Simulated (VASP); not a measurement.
# Dynamics of CoSi at finite temperature, part 2 of 3

Wanted: temperature and structure of CoSi along a short trajectory. The start is a cell from a database of measured crystal structures.

VASP 6.6.1; RPBE, spin-polarised from a ferromagnetic start; plane waves and PAW (Co, Si).

So far: The structure; Relax the host.

The database entry behind the starting cell differs from later determinations by our own check (0.1 to 0.3 % short, probably kX units), so it need not match the best structure at ambient conditions.

## (2) Relax the host (continued)

Step by step:

| step | energy less that of the first step (eV) | largest force (eV/Å) | pressure (GPa) | volume (Å³) |
| --- | --- | --- | --- | --- |
| 1 | 0.0000 | 0.3094 | 2.98 | 87.41 |
| 2 | -0.0140 | 0.1453 | -2.32 | 89.48 |
| 3 | -0.0178 | 0.1950 | -0.69 | 88.81 |
| 4 | -0.0242 | 0.1411 | -0.47 | 88.64 |
| 5 | -0.0307 | 0.0492 | 0.20 | 88.19 |
| 6 | -0.0307 | 0.0470 | 0.18 | 88.22 |
| 7 | -0.0309 | 0.0141 | -0.27 | 88.37 |

| conventional cell, symmetrised | before | after | change |
| --- | --- | --- | --- |
| a (Å) | 4.438 | 4.454 | +0.4 % |
| b (Å) | 4.438 | 4.454 | +0.4 % |
| c (Å) | 4.438 | 4.454 | +0.4 % |
| volume (Å³/atom) | 10.93 | 11.05 | +1.1 % |

The atoms that moved most (Å, as changes of fractional coordinates times the final cell):

| atom | dx | dy | dz | length |
| --- | --- | --- | --- | --- |
| Co1 | -0.023 | 0.023 | -0.023 | 0.039 |
| Co2 | 0.023 | -0.023 | -0.023 | 0.039 |
| Co3 | -0.023 | -0.023 | 0.023 | 0.039 |
| Co4 | 0.023 | 0.023 | 0.023 | 0.039 |

The relaxed structure:

```
Co Si
1.0
     4.45416    0.00000    0.00000
     0.00000    4.45416    0.00000
     0.00000    0.00000    4.45416
Co Si
4 4
Direct
  0.85494 0.64506 0.35494
  0.64506 0.35494 0.85494
  0.35494 0.85494 0.64506
  0.14506 0.14506 0.14506
  0.15681 0.34319 0.65681
  0.34319 0.65681 0.15681
  0.65681 0.15681 0.34319
  0.84319 0.84319 0.84319
```

This step gave:

| Item | Value |
| --- | --- |
| electronic cycles | 60 |
| electrons | 52 |
| free energy (TOTEN) | -51.2305 eV |
| energy at zero smearing | -51.2264 eV |
| Fermi energy | 11.99 eV |
| labelled metallic, from the levels on this mesh | yes |

The spin moment in the PAW sphere vanishes on all atoms.

The run ended after 7 ionic steps, 0.031 eV below its first step, once forces and stress met EDIFFG = -0.02.

## (3) Molecular dynamics

System of this step: CoSi. It takes space group P2_13 (No. 198, cubic). The conventional cell has a = 4.454 Å, b = 4.454 Å, c = 4.454 Å, α = 90.00°, β = 90.00°, γ = 90.00°. Co has 7 Si at 2.33 to 2.44 Å nearest. Nearest to Si lie 7 Co at 2.33 to 2.44 Å. Farther neighbours are not listed.

Few k-points, a looser threshold and, at fixed cell, a modest cutoff make many steps affordable, at some cost in the accuracy of forces and more in that of pressure. The electronic smearing is set to the highest ionic temperature of the stage, and to no less than 300 K.

Contents of INCAR:

```
SYSTEM = CoSi
PREC = Normal
ENCUT = 230
EDIFF = 1E-04
NELM = 120
ISMEAR = -1
SIGMA = 0.1723
LREAL = Auto
ALGO = Fast
GGA = RP
NBANDS = 147
ISPIN = 2
MAGMOM = 2 2 2 2 2 2 2 2 2 2 2 2 2 2 2 2 0 0 0 0 0 0 0 0 0 0 0 0 0 0 0 0
LASPH = .TRUE.
LMAXMIX = 4
LWAVE = .FALSE.
LCHARG = .FALSE.
KPAR = 4
IBRION = 0
NSW = 150
POTIM = 2
TEBEG = 2000
TEEND = 2000
ISYM = 0
ISIF = 2
NELMIN = 4
MAXMIX = 40
NBLOCK = 1
RANDOM_SEED = 244198 0 0
NWRITE = 1
MDALGO = 5
CSVR_PERIOD = 20
```

Contents of POSCAR:

```
CoSi
1.0
   -4.4541620609      4.4541620609      4.4541620609
    4.4541620609     -4.4541620609      4.4541620609
    4.4541620609      4.4541620609     -4.4541620609
Co Si
16 16
Direct
    0.5000000000      0.6049373607      0.7500000000
    0.0000000000      0.1049373607      0.7500000000
    0.0000000000      0.6049373607      0.2500000000
    0.5000000000      0.1049373607      0.2500000000
    0.6049373607      0.7500000000      0.5000000000
    0.1049373607      0.2500000000      0.5000000000
    0.1049373607      0.7500000000      0.0000000000
    0.6049373607      0.2500000000      0.0000000000
    0.7500000000      0.5000000000      0.6049373607
    0.2500000000      0.0000000000      0.6049373607
    0.2500000000      0.5000000000      0.1049373607
    0.7500000000      0.0000000000      0.1049373607
    0.1450626393      0.1450626393      0.1450626393
    0.6450626393      0.6450626393      0.1450626393
    0.6450626393      0.1450626393      0.6450626393
    0.1450626393      0.6450626393      0.6450626393
    0.5000000000      0.4068094001      0.2500000000
    0.0000000000      0.9068094001      0.2500000000
    0.0000000000      0.4068094001      0.7500000000
    0.5000000000      0.9068094001      0.7500000000
    0.4068094001      0.2500000000      0.5000000000
    0.9068094001      0.7500000000      0.5000000000
    0.9068094001      0.2500000000      0.0000000000
    0.4068094001      0.7500000000      0.0000000000
    0.2500000000      0.5000000000      0.4068094001
    0.7500000000      0.0000000000      0.4068094001
    0.7500000000      0.5000000000      0.9068094001
    0.2500000000      0.0000000000      0.9068094001
    0.8431905999      0.8431905999      0.8431905999
    0.3431905999      0.3431905999      0.8431905999
    0.3431905999      0.8431905999      0.3431905999
    0.8431905999      0.3431905999      0.3431905999
```

Contents of KPOINTS:

```
Automatic mesh
0
Gamma
2 2 2
0 0 0
```

The projector-augmented-wave data sets are Co and Si (PBE family, release 64).

Command:

```bash
> mpirun -np 4 vasp_std
```

Log:

```text
[banner, memory and clock lines left out]
running    4 mpi-ranks, on    1 nodes
 distrk:  each k-point on    1 cores,    4 groups
 distr:  one band on    1 cores,    1 groups

 POSCAR found type information on POSCAR CoSi
 POSCAR found :  2 types and      32 ions
 [... a notice as in an earlier step ...]

 LDA part: xc-table for (Slater+PW92), standard interpolation
 POSCAR, INCAR and KPOINTS ok, starting setup
 FFT: planning ... GRIDC
 FFT: planning ... GRID_SOFT
 FFT: planning ... GRID
 WAVECAR not read
 prediction of wavefunctions initialized - no I/O
 entering main loop
       N       E                     dE             d eps       ncg     rms          rms(c)
DAV:   1     0.924822837902E+03    0.92482E+03   -0.48272E+04  4704   0.793E+02
DAV:   2    -0.127176023894E+03   -0.10520E+04   -0.97110E+03  4716   0.242E+02
DAV:   3    -0.218945826885E+03   -0.91770E+02   -0.85830E+02  5128   0.802E+01
DAV:   4    -0.222499283629E+03   -0.35535E+01   -0.34961E+01  5664   0.156E+01
DAV:   5    -0.222604704563E+03   -0.10542E+00   -0.10520E+00  5829   0.263E+00    0.616E+01
RMM:   6    -0.251570262395E+03   -0.28966E+02   -0.45745E+02  4704   0.736E+01    0.576E+01
RMM:   7    -0.202930403391E+03    0.48640E+02   -0.15170E+02  4704   0.444E+01    0.160E+01
RMM:   8    -0.203095866763E+03   -0.16546E+00   -0.29111E+00  4706   0.463E+00    0.514E+00
RMM:   9    -0.203464464956E+03   -0.36860E+00   -0.98986E-01  4704   0.269E+00    0.769E+00
RMM:  10    -0.203133902645E+03    0.33056E+00   -0.76407E-01  4704   0.305E+00    0.386E+00
RMM:  11    -0.203063419874E+03    0.70483E-01   -0.11735E-01  4710   0.116E+00    0.140E+00
RMM:  12    -0.203073079422E+03   -0.96595E-02   -0.50607E-02  4710   0.660E-01    0.166E+00
RMM:  13    -0.203058952609E+03    0.14127E-01   -0.26037E-02  4706   0.503E-01    0.653E-01
RMM:  14    -0.203067958559E+03   -0.90060E-02   -0.16246E-02  4706   0.356E-01    0.110E+00
RMM:  15    -0.203059268308E+03    0.86903E-02   -0.10742E-02  4704   0.354E-01    0.210E-01
RMM:  16    -0.203059522308E+03   -0.25400E-03   -0.20302E-03  4794   0.111E-01    0.993E-02
RMM:  17    -0.203059542772E+03   -0.20464E-04   -0.49764E-04  3838   0.602E-02
      1 T=  2072. E= -.19475581E+03 F= -.20305954E+03 E0= -.20249349E+03  EK= 0.83037E+01 SP= 0.00E+00 SK= 0.00E+00 mag=     -0.005
 bond charge predicted
       N       E                     dE             d eps       ncg     rms          rms(c)
DAV:   1    -0.202945143418E+03    0.11438E+00   -0.23578E+01  4890   0.112E+01    0.122E+00
RMM:   2    -0.203082001124E+03   -0.13686E+00   -0.52017E-01  4704   0.262E+00    0.402E+00
RMM:   3    -0.202965532066E+03    0.11647E+00   -0.13845E-01  4704   0.134E+00    0.578E-01
RMM:   4    -0.202967553241E+03   -0.20212E-02   -0.21949E-02  4704   0.416E-01    0.708E-01
RMM:   5    -0.202965220951E+03    0.23323E-02   -0.98428E-03  4704   0.353E-01    0.402E-01
RMM:   6    -0.202964092720E+03    0.11282E-02   -0.20019E-03  4704   0.149E-01    0.138E-01
RMM:   7    -0.202964123947E+03   -0.31227E-04   -0.70914E-04  4582   0.844E-02
      2 T=  2128. E= -.19443796E+03 F= -.20296412E+03 E0= -.20239724E+03  EK= 0.85262E+01 SP= 0.00E+00 SK= 0.00E+00 mag=      0.008
[... from here on, the cycles between the ionic steps are left out ...]
      3 T=  2190. E= -.19388228E+03 F= -.20265976E+03 E0= -.20209012E+03  EK= 0.87775E+01 SP= 0.00E+00 SK= 0.00E+00 mag=      0.002
      5 T=  1916. E= -.19378566E+03 F= -.20146495E+03 E0= -.20088608E+03  EK= 0.76793E+01 SP= 0.00E+00 SK= 0.00E+00 mag=     -0.000
      7 T=  1567. E= -.19340761E+03 F= -.19968632E+03 E0= -.19909369E+03  EK= 0.62787E+01 SP= 0.00E+00 SK= 0.00E+00 mag=      0.000
      9 T=  1038. E= -.19365048E+03 F= -.19781125E+03 E0= -.19720205E+03  EK= 0.41608E+01 SP= 0.00E+00 SK= 0.00E+00 mag=     -0.001
     11 T=  1035. E= -.19233771E+03 F= -.19648563E+03 E0= -.19585928E+03  EK= 0.41479E+01 SP= 0.00E+00 SK= 0.00E+00 mag=      0.001
     13 T=   916. E= -.19223003E+03 F= -.19589951E+03 E0= -.19525268E+03  EK= 0.36695E+01 SP= 0.00E+00 SK= 0.00E+00 mag=     -0.001
     15 T=   946. E= -.19229852E+03 F= -.19609069E+03 E0= -.19542465E+03  EK= 0.37922E+01 SP= 0.00E+00 SK= 0.00E+00 mag=     -0.000
     17 T=  1255. E= -.19157495E+03 F= -.19660366E+03 E0= -.19591994E+03  EK= 0.50287E+01 SP= 0.00E+00 SK= 0.00E+00 mag=      0.000
     19 T=  1491. E= -.19093422E+03 F= -.19690752E+03 E0= -.19620797E+03  EK= 0.59733E+01 SP= 0.00E+00 SK= 0.00E+00 mag=     -0.000
     21 T=  1239. E= -.19172364E+03 F= -.19668836E+03 E0= -.19597571E+03  EK= 0.49647E+01 SP= 0.00E+00 SK= 0.00E+00 mag=     -0.001
     23 T=  1011. E= -.19207743E+03 F= -.19612738E+03 E0= -.19540608E+03  EK= 0.40500E+01 SP= 0.00E+00 SK= 0.00E+00 mag=     -0.001
     25 T=  1095. E= -.19114192E+03 F= -.19553122E+03 E0= -.19480413E+03  EK= 0.43893E+01 SP= 0.00E+00 SK= 0.00E+00 mag=     -0.000
     27 T=  1091. E= -.19069666E+03 F= -.19506819E+03 E0= -.19433688E+03  EK= 0.43715E+01 SP= 0.00E+00 SK= 0.00E+00 mag=     -0.001
     29 T=  1015. E= -.19080952E+03 F= -.19487615E+03 E0= -.19414115E+03  EK= 0.40666E+01 SP= 0.00E+00 SK= 0.00E+00 mag=     -0.001
     31 T=  1222. E= -.19009722E+03 F= -.19499411E+03 E0= -.19425620E+03  EK= 0.48969E+01 SP= 0.00E+00 SK= 0.00E+00 mag=     -0.000
     33 T=  1301. E= -.19015138E+03 F= -.19536516E+03 E0= -.19462527E+03  EK= 0.52138E+01 SP= 0.00E+00 SK= 0.00E+00 mag=      0.000
     35 T=  1477. E= -.18986182E+03 F= -.19578023E+03 E0= -.19504050E+03  EK= 0.59184E+01 SP= 0.00E+00 SK= 0.00E+00 mag=     -0.000
     37 T=  1713. E= -.18922994E+03 F= -.19609355E+03 E0= -.19535658E+03  EK= 0.68636E+01 SP= 0.00E+00 SK= 0.00E+00 mag=     -0.000
     39 T=  1535. E= -.18996445E+03 F= -.19611378E+03 E0= -.19538271E+03  EK= 0.61493E+01 SP= 0.00E+00 SK= 0.00E+00 mag=      0.000
     41 T=  1851. E= -.18840606E+03 F= -.19582219E+03 E0= -.19509967E+03  EK= 0.74161E+01 SP= 0.00E+00 SK= 0.00E+00 mag=     -0.000
     43 T=  1720. E= -.18833233E+03 F= -.19522445E+03 E0= -.19451354E+03  EK= 0.68921E+01 SP= 0.00E+00 SK= 0.00E+00 mag=      0.000
     45 T=  1713. E= -.18768284E+03 F= -.19454627E+03 E0= -.19384907E+03  EK= 0.68634E+01 SP= 0.00E+00 SK= 0.00E+00 mag=      0.000
     47 T=  1799. E= -.18694988E+03 F= -.19415731E+03 E0= -.19347459E+03  EK= 0.72074E+01 SP= 0.00E+00 SK= 0.00E+00 mag=     -0.000
     49 T=  2033. E= -.18624442E+03 F= -.19439120E+03 E0= -.19372290E+03  EK= 0.81468E+01 SP= 0.00E+00 SK= 0.00E+00 mag=      0.000
     51 T=  2263. E= -.18619404E+03 F= -.19526015E+03 E0= -.19460575E+03  EK= 0.90661E+01 SP= 0.00E+00 SK= 0.00E+00 mag=     -0.000
     53 T=  2591. E= -.18602764E+03 F= -.19641043E+03 E0= -.19576806E+03  EK= 0.10383E+02 SP= 0.00E+00 SK= 0.00E+00 mag=      0.000
     55 T=  2654. E= -.18678632E+03 F= -.19742238E+03 E0= -.19678865E+03  EK= 0.10636E+02 SP= 0.00E+00 SK= 0.00E+00 mag=     -0.000
     57 T=  1906. E= -.19033477E+03 F= -.19797066E+03 E0= -.19734004E+03  EK= 0.76359E+01 SP= 0.00E+00 SK= 0.00E+00 mag=     -0.000
     59 T=  1984. E= -.19020785E+03 F= -.19815671E+03 E0= -.19752541E+03  EK= 0.79489E+01 SP= 0.00E+00 SK= 0.00E+00 mag=      0.000
     61 T=  2154. E= -.18946423E+03 F= -.19809574E+03 E0= -.19746011E+03  EK= 0.86315E+01 SP= 0.00E+00 SK= 0.00E+00 mag=      0.000
     63 T=  2120. E= -.18926784E+03 F= -.19776414E+03 E0= -.19711957E+03  EK= 0.84963E+01 SP= 0.00E+00 SK= 0.00E+00 mag=     -0.000
     65 T=  2398. E= -.18756824E+03 F= -.19717913E+03 E0= -.19652115E+03  EK= 0.96109E+01 SP= 0.00E+00 SK= 0.00E+00 mag=     -0.000
     67 T=  2098. E= -.18790041E+03 F= -.19630878E+03 E0= -.19563086E+03  EK= 0.84084E+01 SP= 0.00E+00 SK= 0.00E+00 mag=      0.000
     69 T=  1968. E= -.18749249E+03 F= -.19537820E+03 E0= -.19467680E+03  EK= 0.78857E+01 SP= 0.00E+00 SK= 0.00E+00 mag=     -0.000
     71 T=  1758. E= -.18749703E+03 F= -.19454213E+03 E0= -.19381536E+03  EK= 0.70451E+01 SP= 0.00E+00 SK= 0.00E+00 mag=     -0.000
     73 T=  1663. E= -.18718892E+03 F= -.19385250E+03 E0= -.19310229E+03  EK= 0.66636E+01 SP= 0.00E+00 SK= 0.00E+00 mag=      0.000
     75 T=  1619. E= -.18671612E+03 F= -.19320209E+03 E0= -.19243326E+03  EK= 0.64860E+01 SP= 0.00E+00 SK= 0.00E+00 mag=     -0.000
     77 T=  1673. E= -.18575155E+03 F= -.19245655E+03 E0= -.19167598E+03  EK= 0.67050E+01 SP= 0.00E+00 SK= 0.00E+00 mag=     -0.000
     79 T=  1511. E= -.18573730E+03 F= -.19179068E+03 E0= -.19100480E+03  EK= 0.60534E+01 SP= 0.00E+00 SK= 0.00E+00 mag=      0.002
     81 T=  1466. E= -.18585601E+03 F= -.19173115E+03 E0= -.19094941E+03  EK= 0.58751E+01 SP= 0.00E+00 SK= 0.00E+00 mag=      0.000
     83 T=  1711. E= -.18547966E+03 F= -.19233645E+03 E0= -.19156258E+03  EK= 0.68568E+01 SP= 0.00E+00 SK= 0.00E+00 mag=     -0.000
     85 T=  1863. E= -.18563773E+03 F= -.19310469E+03 E0= -.19234079E+03  EK= 0.74670E+01 SP= 0.00E+00 SK= 0.00E+00 mag=      0.000
     87 T=  2170. E= -.18495364E+03 F= -.19364801E+03 E0= -.19289403E+03  EK= 0.86944E+01 SP= 0.00E+00 SK= 0.00E+00 mag=     -0.000
     89 T=  2045. E= -.18579874E+03 F= -.19399447E+03 E0= -.19324875E+03  EK= 0.81957E+01 SP= 0.00E+00 SK= 0.00E+00 mag=     -0.001
     91 T=  1962. E= -.18646549E+03 F= -.19432603E+03 E0= -.19358760E+03  EK= 0.78605E+01 SP= 0.00E+00 SK= 0.00E+00 mag=      0.000
     93 T=  1942. E= -.18705715E+03 F= -.19483987E+03 E0= -.19411157E+03  EK= 0.77827E+01 SP= 0.00E+00 SK= 0.00E+00 mag=      0.001
     95 T=  2105. E= -.18701187E+03 F= -.19544682E+03 E0= -.19473234E+03  EK= 0.84350E+01 SP= 0.00E+00 SK= 0.00E+00 mag=     -0.000
     97 T=  2392. E= -.18645203E+03 F= -.19603527E+03 E0= -.19533626E+03  EK= 0.95832E+01 SP= 0.00E+00 SK= 0.00E+00 mag=      0.000
     99 T=  2404. E= -.18691429E+03 F= -.19654656E+03 E0= -.19585994E+03  EK= 0.96323E+01 SP= 0.00E+00 SK= 0.00E+00 mag=      0.000
    101 T=  2613. E= -.18645743E+03 F= -.19692930E+03 E0= -.19624637E+03  EK= 0.10472E+02 SP= 0.00E+00 SK= 0.00E+00 mag=      0.000
    103 T=  2660. E= -.18642208E+03 F= -.19708012E+03 E0= -.19639104E+03  EK= 0.10658E+02 SP= 0.00E+00 SK= 0.00E+00 mag=      0.000
    105 T=  2194. E= -.18800009E+03 F= -.19678983E+03 E0= -.19608695E+03  EK= 0.87897E+01 SP= 0.00E+00 SK= 0.00E+00 mag=     -0.000
    107 T=  2175. E= -.18738281E+03 F= -.19609748E+03 E0= -.19537848E+03  EK= 0.87147E+01 SP= 0.00E+00 SK= 0.00E+00 mag=      0.000
    109 T=  2040. E= -.18697360E+03 F= -.19514658E+03 E0= -.19440991E+03  EK= 0.81730E+01 SP= 0.00E+00 SK= 0.00E+00 mag=      0.000
    111 T=  1833. E= -.18709949E+03 F= -.19444413E+03 E0= -.19369444E+03  EK= 0.73446E+01 SP= 0.00E+00 SK= 0.00E+00 mag=     -0.000
    113 T=  1775. E= -.18723715E+03 F= -.19435153E+03 E0= -.19359691E+03  EK= 0.71144E+01 SP= 0.00E+00 SK= 0.00E+00 mag=      0.000
    115 T=  1933. E= -.18701244E+03 F= -.19475828E+03 E0= -.19400792E+03  EK= 0.77458E+01 SP= 0.00E+00 SK= 0.00E+00 mag=      0.000
    117 T=  1895. E= -.18770668E+03 F= -.19529965E+03 E0= -.19456134E+03  EK= 0.75930E+01 SP= 0.00E+00 SK= 0.00E+00 mag=      0.000
    119 T=  1800. E= -.18849874E+03 F= -.19571090E+03 E0= -.19499008E+03  EK= 0.72122E+01 SP= 0.00E+00 SK= 0.00E+00 mag=     -0.000
    121 T=  1656. E= -.18923372E+03 F= -.19586754E+03 E0= -.19516376E+03  EK= 0.66338E+01 SP= 0.00E+00 SK= 0.00E+00 mag=      0.000
    123 T=  1564. E= -.18963388E+03 F= -.19590118E+03 E0= -.19521294E+03  EK= 0.62673E+01 SP= 0.00E+00 SK= 0.00E+00 mag=     -0.000
    125 T=  1501. E= -.18990654E+03 F= -.19592103E+03 E0= -.19524585E+03  EK= 0.60145E+01 SP= 0.00E+00 SK= 0.00E+00 mag=     -0.000
    127 T=  1582. E= -.18965715E+03 F= -.19599547E+03 E0= -.19533168E+03  EK= 0.63383E+01 SP= 0.00E+00 SK= 0.00E+00 mag=      0.000
    129 T=  1297. E= -.19090849E+03 F= -.19610587E+03 E0= -.19545264E+03  EK= 0.51974E+01 SP= 0.00E+00 SK= 0.00E+00 mag=      0.000
    131 T=  1535. E= -.19010053E+03 F= -.19625334E+03 E0= -.19560923E+03  EK= 0.61528E+01 SP= 0.00E+00 SK= 0.00E+00 mag=     -0.000
    133 T=  1572. E= -.19015051E+03 F= -.19644975E+03 E0= -.19581428E+03  EK= 0.62992E+01 SP= 0.00E+00 SK= 0.00E+00 mag=      0.000
    135 T=  1749. E= -.18959763E+03 F= -.19660513E+03 E0= -.19597459E+03  EK= 0.70075E+01 SP= 0.00E+00 SK= 0.00E+00 mag=     -0.000
    137 T=  1922. E= -.18899407E+03 F= -.19669553E+03 E0= -.19606475E+03  EK= 0.77015E+01 SP= 0.00E+00 SK= 0.00E+00 mag=     -0.000
    139 T=  2467. E= -.18672707E+03 F= -.19661092E+03 E0= -.19597290E+03  EK= 0.98838E+01 SP= 0.00E+00 SK= 0.00E+00 mag=      0.000
    141 T=  2145. E= -.18766580E+03 F= -.19626279E+03 E0= -.19561030E+03  EK= 0.85970E+01 SP= 0.00E+00 SK= 0.00E+00 mag=     -0.000
    143 T=  2092. E= -.18745381E+03 F= -.19583768E+03 E0= -.19516866E+03  EK= 0.83839E+01 SP= 0.00E+00 SK= 0.00E+00 mag=      0.000
    145 T=  1566. E= -.18918923E+03 F= -.19546378E+03 E0= -.19477904E+03  EK= 0.62745E+01 SP= 0.00E+00 SK= 0.00E+00 mag=     -0.000
    147 T=  1475. E= -.18938535E+03 F= -.19529531E+03 E0= -.19460065E+03  EK= 0.59100E+01 SP= 0.00E+00 SK= 0.00E+00 mag=     -0.000
    149 T=  1667. E= -.18870031E+03 F= -.19537857E+03 E0= -.19468011E+03  EK= 0.66783E+01 SP= 0.00E+00 SK= 0.00E+00 mag=      0.000
Information: wavefunction orthogonal band  147  0.8802
Information: wavefunction orthogonal band  147  0.8998
Information: wavefunction orthogonal band  147  0.8794
 bond charge predicted
 prediction of wavefunctions
       N       E                     dE             d eps       ncg     rms          rms(c)
DAV:   1    -0.195496430894E+03   -0.11789E+00   -0.33555E-02  8341   0.247E+00    0.136E-01
RMM:   2    -0.195497708194E+03   -0.12773E-02   -0.13623E-02  4704   0.332E-01    0.132E-01
RMM:   3    -0.195497881956E+03   -0.17376E-03   -0.20951E-03  4708   0.136E-01    0.107E-01
RMM:   4    -0.195497924180E+03   -0.42223E-04   -0.54646E-04  4318   0.609E-02
    150 T=  1638. E= -.18893244E+03 F= -.19549792E+03 E0= -.19479991E+03  EK= 0.65655E+01 SP= 0.00E+00 SK= 0.00E+00 mag=     -0.000
Information: wavefunction orthogonal band  147  0.8824
 bond charge predicted
 prediction of wavefunctions
 wavefunctions rotated
```

Wall time 50 min (4 MPI ranks of Intel Xeon 6975P-C (Granite Rapids), shared host); peak memory 2.3 GiB.

(Continued in part 3 of 3.)

[Lines on the potential files, build, host, timing and source positions are cut from VASP's logs without a mark.]

[Logs are printed without paths, hosts, clocks, repeated set-up lines and the standing remarks that a program may print on its own settings, such as how far it seeks lower states.]

[Hosts, paths, dates, database ids (printed as entryN), source tags and the programs' standing remarks are cut or masked in the printed files.]

[Runs that stopped without an error message from VASP are left out.]
